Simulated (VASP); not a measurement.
# TiRe (R3m) in VASP: single point with PBEsol

Aim: the single point of TiRe with PBEsol.

Everything below comes from runs of VASP 6.6.1. Logs are shortened: lines on timing, memory, paths and dates and some standing lists are left out, and cuts for length are marked.

### Step 1. The cell of the first run

Symmetry: R3m, No. 160, trigonal system. Conventional cell: a = 4.410 Å, b = 4.410 Å, c = 5.401 Å, α = 90.00°, β = 90.00°, γ = 120.00°. Within 3.5 Å of Ti (site symmetry 3m) lie 8 Re at 2.66 to 2.74 Å and 6 Ti at 3.12 Å. Within 3.5 Å of Re (site symmetry 3m) lie 8 Ti at 2.66 to 2.74 Å and 6 Re at 3.12 Å.

### Step 2. Single point, PBEsol

INCAR

```
PREC     = Accurate       # precision mode
ENCUT    = 550            # plane-wave cutoff, eV
EDIFF    = 1E-6           # SCF threshold, eV
ISMEAR   = 0              # smearing method
SIGMA    = 0.15           # smearing width, eV
LREAL    = F              # projectors in reciprocal space
LASPH    = T              # aspherical terms in the spheres
NELM     = 300            # most SCF steps
ALGO     = All            # electronic algorithm
ISIF     = 2              # what is computed and relaxed
LWAVE    = F              # write WAVECAR
LCHARG   = T              # write CHGCAR
GGA      = PS             # functional
LVHAR    = T            
NBANDS   = 16             # bands
GGA_COMPAT= F            
ISEARCH  = 1            
KPAR     = 4
```

KPOINTS

```
regular mesh
0
Gamma
  16 16 16
```

POSCAR

```
TiRe
1.0
    3.1180000000      0.0000000000      0.0000000000
    0.0000000000      3.1180000000      0.0000000000
    0.0000000000      0.0000000000      3.1180000000
Ti Re
1 1
Direct
    0.5000000000      0.5000000000      0.5000000000
   -0.0069437572     -0.0069437572     -0.0069437572
```

Potentials or basis: VASP PAW PBE potentials, release 64 (Ti_sv, Re).

Command:

```console
$ cat potpaw_PBE.64/Ti_sv/POTCAR potpaw_PBE.64/Re/POTCAR > POTCAR
$ mpirun -np 4 vasp_std > vasp.out
```

OUTCAR:

```text
PREC = Accurate
   ENCUT = 550
   EDIFF = 1E-6
   ISMEAR = 0
   LREAL = F
   LASPH = T
   NELM = 300
   ISIF = 2
   GGA = PS

 ion  position               nearest neighbor table
   1  0.500  0.500  0.500-   2 2.66   2 2.69   2 2.69   2 2.69   2 2.71   2 2.71   2 2.71   2 2.74

   2  0.993  0.993  0.993-   1 2.66   1 2.69   1 2.69   1 2.69   1 2.71   1 2.71   1 2.71   1 2.74

  LATTYP: Found a simple cubic cell.
 ALAT       =     3.1180000000

  Lattice vectors:

 A1 = (   3.1180000000,   0.0000000000,   0.0000000000)
 A2 = (   0.0000000000,   3.1180000000,   0.0000000000)
 A3 = (   0.0000000000,   0.0000000000,   3.1180000000)

Analysis of symmetry for initial positions (statically):
=====================================================================
 Subroutine PRICEL returns:
 Original cell was already a primitive cell.

 Routine SETGRP: Setting up the symmetry group for a
 simple cubic supercell.

 Subroutine GETGRP returns: Found  6 space group operations
 (whereof  6 operations were pure point group operations)
 out of a pool of 48 trial point group operations.

The static configuration has the point symmetry C_3v.

Analysis of symmetry for dynamics (positions and initial velocities):
=====================================================================
 Subroutine PRICEL returns:
 Original cell was already a primitive cell.

 Routine SETGRP: Setting up the symmetry group for a
 simple cubic supercell.

 Subroutine GETGRP returns: Found  6 space group operations
 (whereof  6 operations were pure point group operations)
 out of a pool of 48 trial point group operations.

The dynamic configuration has the point symmetry C_3v.

 Subroutine INISYM returns: Found  6 space group operations
 (whereof  6 operations are pure point group operations),
 and found     1 'primitive' translations

----------------------------------------------------------------------------------------

                                     Primitive cell

  volume of cell :      30.3130

  direct lattice vectors                    reciprocal lattice vectors
     3.118000000  0.000000000  0.000000000     0.320718409  0.000000000  0.000000000
     0.000000000  3.118000000  0.000000000     0.000000000  0.320718409  0.000000000
     0.000000000  0.000000000  3.118000000     0.000000000  0.000000000  0.320718409

  length of vectors
     3.118000000  3.118000000  3.118000000     0.320718409  0.320718409  0.320718409

  position of ions in fractional coordinates (direct lattice)
[... 79 lines left out ...]
   EDIFF  = 0.1E-05   stopping-criterion for ELM
   LREAL  =      F    real-space projection
   EDIFFG = 0.1E-04   stopping-criterion for IOM
   NSW    =      0    number of steps for IOM
   IBRION =     -1    ionic relax: 0-MD 1-quasi-New 2-CG
   NFREE  =      0    steps in history (QN), initial steepest desc. (CG)
   ISIF   =      2    stress and relaxation
   ISYM   =      2    0-nonsym 1-usesym 2-fastsym
   POTIM  = 0.5000    time-step for ionic-motion
   TEBEG  =    0.0;   TEEND  =   0.0 temperature during run
   PSTRESS=    0.0 pullay stress
   NELECT =      19.0000    total number of electrons
   NUPDOWN=      -1.0000    fix difference up-down
   EMIN   =  10.00;   EMAX   =-10.00  energy-range for DOS
   EFERMI =   0.00;   METHOD = LEGACY
   ISMEAR =     0;   SIGMA  =   0.15  broadening in eV -4-tet -1-fermi 0-gaus
   EFERMI_NEDOS =   21; number of points for ismear=-14 and -15
   IALGO  =     58    algorithm
   IMIX   =      4    mixing-type and parameters
     AMIX     =   0.40;   BMIX     =  1.00
     AMIX_MAG =   1.60;   BMIX_MAG =  1.00
  volume/ion in A,a.u.               =      15.16       102.28
  Fermi-wavevector in a.u.,A,eV,Ry     =   1.401038  2.647578 26.706978  1.962908
  Thomas-Fermi vector in A             =   2.523939
   LORBIT       =      0    0 simple, 1 ext, 2 COOP (PROOUT), +10 PAW based schemes
   GGA     = PS    functional components
   LHFCALC =     F    Hartree Fock is set to
   AEXX    =    0.0000 exact exchange contribution
   IVDW    =     0    specifies the selected vdW correction
   LEPSILON=     F    determine dielectric tensor
   LRPA    =     F    only Hartree local field effects (RPA)
 non-spin polarized calculation
 Gauss-broadening in eV      SIGMA  =   0.15
  energy-cutoff  :      550.00
  volume of cell :       30.31
 maximum number of plane-waves:       912
   NGX = 11   NGY = 11   NGZ = 11

 number of electron      18.9999997 magnetization

 Free energy of the ion-electron system (eV)
  ---------------------------------------------------
  ext. energy  EPLUGINS =         0.00000000
  ---------------------------------------------------
  free energy    TOTEN  =       -22.49494657 eV

  energy without entropy =      -22.47730095  energy(sigma->0) =      -22.48612376

 E-fermi :   7.9866     XC(G=0): -13.0036

 val. band max:        7.9849726481   @ k =   0.0000   0.0000   0.0000
 cond. band min:       7.9869245475   @ k =  -0.1250   0.5000   0.0625
 fundamental gap:      0.0019518994
 Fermi energy:         7.9866154175

 k-point     1 :       0.0000    0.0000    0.0000
  band No.  band energies     occupation
      1     -47.8578      2.00000
      2     -24.1281      2.00000
      3     -24.1280      2.00000
      4     -24.1280      2.00000
      5       0.3473      2.00000
      6       3.8439      2.00000
[... 433 lines left out ...]
      3     -24.1310      2.00000
      4     -24.1233      2.00000
      5       3.4900      2.00000
      6       5.3346      2.00000
[... 8 lines left out ...]
     15      11.5395      0.00000
     16      12.3496      0.00000

 [... further k-points ...]

------------------------ aborting loop because EDIFF is reached ----------------------------------------

  FORCE on cell =-STRESS in cart. coord.  units (eV):
  Direction    XX          YY          ZZ          XY          YZ          ZX
  --------------------------------------------------------------------------------------
  -------------------------------------------------------------------------------------
  Total       -1.4553345     -1.4553345     -1.4553345     -0.0003392     -0.0003392     -0.0003392
  in kB      -76.9210287    -76.9210287    -76.9210287     -0.0179263     -0.0179263     -0.0179263
  external PRESSURE =     -76.9210287 kB  Pullay stress =       0.0000000 kB

 VOLUME and BASIS-vectors are now :
 -----------------------------------------------------------------------------
  energy-cutoff  :      550.00
  volume of cell :       30.31
      direct lattice vectors                 reciprocal lattice vectors
     3.118000000  0.000000000  0.000000000     0.320718409  0.000000000  0.000000000
     0.000000000  3.118000000  0.000000000     0.000000000  0.320718409  0.000000000
     0.000000000  0.000000000  3.118000000     0.000000000  0.000000000  0.320718409

 POSITION                                       TOTAL-FORCE (eV/Angst)
 -----------------------------------------------------------------------------------
      1.55900      1.55900      1.55900        -0.205209     -0.205209     -0.205209
      3.09635      3.09635      3.09635         0.205209      0.205209      0.205209
 -----------------------------------------------------------------------------------
    total drift:                                0.000253      0.000253      0.000253

  FREE ENERGIE OF THE ION-ELECTRON SYSTEM (eV)
  ---------------------------------------------------
  free  energy   TOTEN  =       -22.4949465741 eV

  energy  without entropy=      -22.4773012165  energy(sigma->0) =      -22.48612390
```

stdout:

```text
POSCAR found type information on POSCAR TiRe
 POSCAR found :  2 types and       2 ions
 scaLAPACK will be used
 -----------------------------------------------------------------------------
|                                                                             |
[... 86 lines left out ...]
 gam= 0.996 trial= 0.429  step=  0.5563 mean=  0.4289
 gam= 0.624 g(H,U,f)=  0.231E-05 0.606E-07 0.577E-08 ort(H,U,f) = 0.502E-07-0.952E-08-0.114E-08
 gam= 0.624 trial= 0.442  step=  0.4821 mean=  0.4416
 gam= 0.568 g(H,U,f)=  0.131E-05 0.371E-07 0.117E-08 ort(H,U,f) = 0.103E-06-0.471E-07-0.113E-08
 gam= 0.568 trial= 0.446  step=  0.6053 mean=  0.4456
 final diagonalization occupied
```

Run time: 68 s. Hardware: 4 MPI ranks of Intel Xeon Platinum 8259CL at 2.50GHz (Skylake/Cascade Lake), shared host; peak memory 0.53 GiB.

What came out:

| Property | Result |
| --- | --- |
| Free energy | -22.4949 eV |
| Pressure | -7.7 GPa |
| Largest force | 0.355 eV/Å |
| Band gap on the k mesh | zero (an odd number of electrons rules out a gap without spin polarisation) |

Forces in eV/Å, atoms in the order of the input:
```
Ti  -0.205 -0.205 -0.205
Re   0.205  0.205  0.205
```

Caveat: the cell differs from its parent crystal (all Re atoms moved +0.037 Å, as atom 2 towards its neighbour atom 1 (Ti) at 2.700 Å); the cell stands under tension; the PAW data sets were made with another functional, which shifts forces and pressure a little; spin-orbit coupling is left out, which moves the levels of the heavy elements.
